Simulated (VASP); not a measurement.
# SrGaSi (P-6m2) in VASP: single point with r2SCAN

Aim: the single point of SrGaSi with r2SCAN.

Everything below comes from runs of VASP 6.6.1. Logs are shortened: lines on timing, memory, paths and dates and some standing lists are left out, and cuts for length are marked.

## Step 1: Starting point

Symmetry: P-6m2, No. 187, hexagonal system. Conventional cell: a = 4.180 Å, b = 4.180 Å, c = 4.736 Å, α = 90.00°, β = 90.00°, γ = 120.00°. Sr (site symmetry -6m2) has 6 Ga at 3.38 Å and 6 Si at 3.38 Å as nearest neighbours. Ga (site symmetry -6m2) is surrounded by 3 Si at 2.41 Å. Si (site symmetry -6m2) has 3 Ga at 2.41 Å as nearest neighbours.

The cell comes from a database or a generator and needn't be the stable form of this composition.

## Step 2: Single point, r2SCAN

Contents of POSCAR:

```
SrGaSi
1.0
    4.1795772300      0.0000000000      0.0000000000
   -2.0897886200      3.6196200600      0.0000000000
    0.0000000000      0.0000000000      4.7358166600
Sr Ga Si
1 1 1
Direct
    0.0000000000      0.0000000000      0.0000000000
    0.3333333333      0.6666666667      0.5000000000
    0.6666666667      0.3333333333      0.5000000000
```

Contents of INCAR.step1:

```
SYSTEM = SrGaSi
PREC = Accurate ; ENCUT = 520
ISMEAR = 1 ; SIGMA = 0.05
LREAL = .False. ; LASPH = .True.
NELM = 100 ; NBANDS = 20
GGA = PE ; ALGO = Normal
EDIFF = 1E-4 ; LWAVE = .True.
LCHARG = .False.
```

Contents of INCAR.step2:

```
SYSTEM = SrGaSi
PREC = Accurate ; ENCUT = 520
EDIFF = 1E-6 ; ISMEAR = 1
SIGMA = 0.05 ; LREAL = .False.
LASPH = .True. ; NELM = 100
ALGO = Normal ; ISIF = 2
LWAVE = .False. ; LCHARG = .True.
METAGGA = R2SCAN ; LMIXTAU = .True.
LELF = .True. ; LVHAR = .True.
NBANDS = 20 ; ISTART = 1
```

Contents of KPOINTS:

```
Automatic mesh
0
Gamma
  8 8 6
  0 0 0
```

Potentials or basis: VASP PAW PBE potentials, release 64 (Sr_sv, Ga_d, Si).

On the command line:

```console
cat potpaw_PBE.64/Sr_sv/POTCAR potpaw_PBE.64/Ga_d/POTCAR potpaw_PBE.64/Si/POTCAR > POTCAR
cp INCAR.step1 INCAR
mpirun -np 1 vasp_std > vasp.out
cp INCAR.step2 INCAR
mpirun -np 1 vasp_std > vasp.out
```

OUTCAR:

```text
SYSTEM = SrGaSi
   PREC = Accurate
   ENCUT = 520
   EDIFF = 1E-6
   ISMEAR = 1
   LREAL = .False.
   LASPH = .True.
   NELM = 100
   ISIF = 2
   METAGGA = R2SCAN
   ISTART = 1

 ion  position               nearest neighbor table
   1  0.000  0.000  0.000-   3 3.38   3 3.38   2 3.38   2 3.38   3 3.38   3 3.38   2 3.38   2 3.38
                             2 3.38   3 3.38   2 3.38   3 3.38
   2  0.333  0.667  0.500-   3 2.41   3 2.41   3 2.41   1 3.38   1 3.38   1 3.38   1 3.38   1 3.38
                             1 3.38
   3  0.667  0.333  0.500-   2 2.41   2 2.41   2 2.41   1 3.38   1 3.38   1 3.38   1 3.38   1 3.38
                             1 3.38

  LATTYP: Found a hexagonal cell.
 ALAT       =     4.1795772300
 C/A-ratio  =     1.1330850944

  Lattice vectors:

 A1 = (   4.1795772300,   0.0000000000,   0.0000000000)
 A2 = (  -2.0897886200,   3.6196200600,   0.0000000000)
 A3 = (   0.0000000000,   0.0000000000,   4.7358166600)

Analysis of symmetry for initial positions (statically):
=====================================================================
 Subroutine PRICEL returns:
 Original cell was already a primitive cell.

 Routine SETGRP: Setting up the symmetry group for a
 hexagonal supercell.

 Subroutine GETGRP returns: Found 12 space group operations
 (whereof 12 operations were pure point group operations)
 out of a pool of 24 trial point group operations.

The static configuration has the point symmetry D_3h.

Analysis of symmetry for dynamics (positions and initial velocities):
=====================================================================
 Subroutine PRICEL returns:
 Original cell was already a primitive cell.

 Routine SETGRP: Setting up the symmetry group for a
 hexagonal supercell.

 Subroutine GETGRP returns: Found 12 space group operations
 (whereof 12 operations were pure point group operations)
 out of a pool of 24 trial point group operations.

The dynamic configuration has the point symmetry D_3h.

 Subroutine INISYM returns: Found 12 space group operations
 (whereof 12 operations are pure point group operations),
 and found     1 'primitive' translations

----------------------------------------------------------------------------------------

                                     Primitive cell

  volume of cell :      71.6457

  direct lattice vectors                    reciprocal lattice vectors
     4.179577230  0.000000000  0.000000000     0.239258649  0.138136045  0.000000000
    -2.089788620  3.619620060  0.000000000     0.000000000  0.276272090  0.000000000
     0.000000000  0.000000000  4.735816660     0.000000000  0.000000000  0.211156823

  length of vectors
     4.179577230  4.179577234  4.735816660     0.276272091  0.276272090  0.211156823

  position of ions in fractional coordinates (direct lattice)
     0.000000000  0.000000000  0.000000000
     0.333333333  0.666666667  0.500000000
     0.666666667  0.333333333  0.500000000

  ion indices of the primitive-cell ions
   primitive index   ion index
                 1           1
                 2           2
                 3           3

----------------------------------------------------------------------------------------

 KPOINTS: Automatic mesh

Automatic generation of k-mesh.
 Grid dimensions read from file:
 generate k-points for:    8    8    6

 Generating k-lattice:

  Cartesian coordinates                     Fractional coordinates (reciprocal lattice)
     0.029907331  0.017267006  0.000000000     0.125000000  0.000000000  0.000000000
     0.000000000  0.034534011  0.000000000     0.000000000  0.125000000  0.000000000
     0.000000000  0.000000000  0.035192804     0.000000000  0.000000000  0.166666667

  Length of vectors
     0.034534011  0.034534011  0.035192804

  Shift w.r.t. Gamma in fractional coordinates (k-lattice)
     0.000000000  0.000000000  0.000000000

 Subroutine IBZKPT returns following result:
 ===========================================

 Found     40 irreducible k-points:

 Following reciprocal coordinates:
            Coordinates               Weight
  0.000000  0.000000  0.000000      1.000000
  0.125000  0.000000  0.000000      6.000000
  0.250000  0.000000  0.000000      6.000000
  0.375000 -0.000000  0.000000      6.000000
  0.500000  0.000000  0.000000      3.000000
  0.125000  0.125000  0.000000      6.000000
[... 16 lines left out ...]
  0.250000  0.000000  0.333333     12.000000
  0.375000 -0.000000  0.333333     12.000000
 [... further k-points ...]
   k-points           NKPTS =     40   k-points in BZ     NKDIM =     40   number of bands    NBANDS=     20
   number of dos      NEDOS =    301   number of ions     NIONS =      3
   total plane-waves  NPLWV =  36864
   dimension x,y,z NGX =    32 NGY =   32 NGZ =   36
   dimension x,y,z NGXF=    64 NGYF=   64 NGZF=   72
   ions per type =               1   1   1
   NGX,Y,Z   is equivalent  to a cutoff of  12.73, 12.73, 12.64 a.u.
   NGXF,Y,Z  is equivalent  to a cutoff of  25.46, 25.46, 25.27 a.u.
 SYSTEM =  SrGaSi
   PREC   = accura    normal or accurate (medium, high low for compatibility)
   ISTART =      1    job   : 0-new  1-cont  2-samecut
   ICHARG =      0    charge: 1-file 2-atom 10-const
   ISPIN  =      1    spin polarized calculation?
   LNONCOLLINEAR =      F non collinear calculations
   LSORBIT =      F    spin-orbit coupling
   LASPH  =      T    aspherical Exc in radial PAW
   ENCUT  =  520.0 eV  38.22 Ry    6.18 a.u.   7.77  7.77  8.81*2*pi/ulx,y,z
   NELM   =    100;   NELMIN=  2; NELMDL=  0     # of ELM steps
   EDIFF  = 0.1E-05   stopping-criterion for ELM
   LREAL  =      F    real-space projection
   EDIFFG = 0.1E-04   stopping-criterion for IOM
   NSW    =      0    number of steps for IOM
   IBRION =     -1    ionic relax: 0-MD 1-quasi-New 2-CG
   NFREE  =      0    steps in history (QN), initial steepest desc. (CG)
   ISIF   =      2    stress and relaxation
   ISYM   =      2    0-nonsym 1-usesym 2-fastsym
   POTIM  = 0.5000    time-step for ionic-motion
   TEBEG  =    0.0;   TEEND  =   0.0 temperature during run
   PSTRESS=    0.0 pullay stress
   NELECT =      27.0000    total number of electrons
   NUPDOWN=      -1.0000    fix difference up-down
   EMIN   =  10.00;   EMAX   =-10.00  energy-range for DOS
   EFERMI =   0.00;   METHOD = LEGACY
   ISMEAR =     1;   SIGMA  =   0.05  broadening in eV -4-tet -1-fermi 0-gaus
   EFERMI_NEDOS =   21; number of points for ismear=-14 and -15
   IALGO  =     38    algorithm
   IMIX   =      4    mixing-type and parameters
     AMIX     =   0.40;   BMIX     =  1.00
     AMIX_MAG =   1.60;   BMIX_MAG =  1.00
  volume/ion in A,a.u.               =      23.88       161.16
  Fermi-wavevector in a.u.,A,eV,Ry     =   1.182495  2.234592 19.024953  1.398295
  Thomas-Fermi vector in A             =   2.318748
   LORBIT       =      0    0 simple, 1 ext, 2 COOP (PROOUT), +10 PAW based schemes
   METAGGA = R2SCAN    functional components
   LHFCALC =     F    Hartree Fock is set to
   AEXX    =    0.0000 exact exchange contribution
   IVDW    =     0    specifies the selected vdW correction
   LEPSILON=     F    determine dielectric tensor
   LRPA    =     F    only Hartree local field effects (RPA)
 non-spin polarized calculation
 Methfessel and Paxton  Order N= 1 SIGMA  =   0.05
  energy-cutoff  :      520.00
  volume of cell :       71.65
 maximum number of plane-waves:      1950
 NGX is ok and might be reduce to    32
   NGX = 15   NGY = 15   NGZ = 17

 number of electron      26.9999989 magnetization

 Free energy of the ion-electron system (eV)
  ---------------------------------------------------
  ext. energy  EPLUGINS =         0.00000000
  ---------------------------------------------------
  free energy    TOTEN  =       -36.97392099 eV

  energy without entropy =      -36.97316861  energy(sigma->0) =      -36.97367020

 E-fermi :   4.8227     XC(G=0): -10.2628

 val. band max:        4.8157304069   @ k =   0.2500   0.2500   0.1667
 cond. band min:       4.8461159329   @ k =   0.2500   0.1250   0.3333
 fundamental gap:      0.0303855260
 Fermi energy:         4.8226928246

 k-point     1 :       0.0000    0.0000    0.0000
  band No.  band energies     occupation
      1     -32.1195      2.00000
      2     -13.6144      2.00000
      3     -13.4470      2.00000
      4     -13.4470      2.00000
      5     -10.8334      2.00000
      6     -10.8334      2.00000
[... 12 lines left out ...]
     19       9.4433      0.00000
     20       9.6673      0.00000

 k-point     2 :       0.1250    0.0000    0.0000
  band No.  band energies     occupation
      1     -32.1174      2.00000
      2     -13.6090      2.00000
      3     -13.4827      2.00000
      4     -13.4542      2.00000
      5     -10.8384      2.00000
      6     -10.8291      2.00000
[... 12 lines left out ...]
     19       9.2149      0.00000
     20       9.4372      0.00000

 k-point     3 :       0.2500    0.0000    0.0000
  band No.  band energies     occupation
      1     -32.1124      2.00000
      2     -13.5959      2.00000
      3     -13.5665      2.00000
      4     -13.4715      2.00000
      5     -10.8475      2.00000
      6     -10.8185      2.00000
[... 12 lines left out ...]
     19       8.9241      0.00000
     20       9.4249      0.00000

 k-point     4 :       0.3750   -0.0000    0.0000
  band No.  band energies     occupation
      1     -32.1074      2.00000
      2     -13.6474      2.00000
      3     -13.5826      2.00000
      4     -13.4887      2.00000
      5     -10.8555      2.00000
      6     -10.8079      2.00000
[... 429 lines left out ...]
 k-point    23 :       0.2500    0.0000    0.3333
  band No.  band energies     occupation
      1     -32.1112      2.00000
      2     -13.6575      2.00000
      3     -13.5539      2.00000
      4     -13.4686      2.00000
      5     -10.8483      2.00000
      6     -10.8202      2.00000
[... 12 lines left out ...]
     19       9.8181      0.00000
     20      10.0721      0.00000

 k-point    24 :       0.3750   -0.0000    0.3333
  band No.  band energies     occupation
      1     -32.1063      2.00000
      2     -13.6362      2.00000
      3     -13.6257      2.00000
      4     -13.4864      2.00000
      5     -10.8542      2.00000
      6     -10.8086      2.00000
[... 12 lines left out ...]
     19      10.7369      0.00000
     20      11.6050      0.00000

 [... further k-points ...]

------------------------ aborting loop because EDIFF is reached ----------------------------------------

  FORCE on cell =-STRESS in cart. coord.  units (eV):
  Direction    XX          YY          ZZ          XY          YZ          ZX
  --------------------------------------------------------------------------------------
  -------------------------------------------------------------------------------------
  Total       -0.0717484     -0.0717484      0.1349456      0.0000000      0.0000000      0.0000000
  in kB       -1.6044740     -1.6044740      3.0177204      0.0000000      0.0000000      0.0000000
  external PRESSURE =      -0.0637425 kB  Pullay stress =       0.0000000 kB

 VOLUME and BASIS-vectors are now :
 -----------------------------------------------------------------------------
  energy-cutoff  :      520.00
  volume of cell :       71.65
      direct lattice vectors                 reciprocal lattice vectors
     4.179577230  0.000000000  0.000000000     0.239258649  0.138136045  0.000000000
    -2.089788620  3.619620060  0.000000000     0.000000000  0.276272090  0.000000000
     0.000000000  0.000000000  4.735816660     0.000000000  0.000000000  0.211156823

 POSITION                                       TOTAL-FORCE (eV/Angst)
 -----------------------------------------------------------------------------------
      0.00000      0.00000      0.00000        -0.000000     -0.000000      0.000000
     -0.00000      2.41308      2.36791         0.000000      0.000000      0.000000
      2.08979      1.20654      2.36791        -0.000000      0.000000      0.000000
 -----------------------------------------------------------------------------------
    total drift:                                0.000008     -0.000005     -0.000000

  FREE ENERGIE OF THE ION-ELECTRON SYSTEM (eV)
  ---------------------------------------------------
  free  energy   TOTEN  =       -36.9739209902 eV

  energy  without entropy=      -36.9731686117  energy(sigma->0) =      -36.97367020
```

It took 92 s on 1 thread of Intel Xeon 6975P-C (Granite Rapids), shared host; peak memory 0.24 GiB.

Results:

| Quantity | Value |
| --- | --- |
| Free energy | -36.9739 eV |
| Pressure | 0.0 GPa |
| Band gap on the k mesh | none (metal or under the smearing width) |

Stress tensor (GPa, compression positive):
```
-0.16  0.00  0.00
 0.00 -0.16  0.00
 0.00  0.00  0.30
```

Levels at points of the mesh, in eV from the Fermi level:
```csv
k point,band 9,band 10,band 11,band 12,band 13,band 14,band 15,band 16,band 17,band 18
"(0.00, 0.00, 0.00)",-15.56,-11.05,-2.28,-1.46,-1.46,-0.04,0.27,2.82,2.82,4.62
"(0.50, 0.00, 0.00)",-15.56,-8.80,-7.37,-2.63,-1.84,-0.56,1.31,3.03,3.50,3.82
"(0.00, 0.00, 0.50)",-15.56,-10.47,-4.66,-1.06,-1.06,0.76,1.45,1.45,2.95,2.95
"(0.50, 0.00, 0.50)",-15.56,-8.96,-6.86,-2.98,-2.10,-1.42,0.89,4.15,5.35,5.86
```

Caveat: the PAW data sets were made with another functional, which shifts forces and pressure a little.
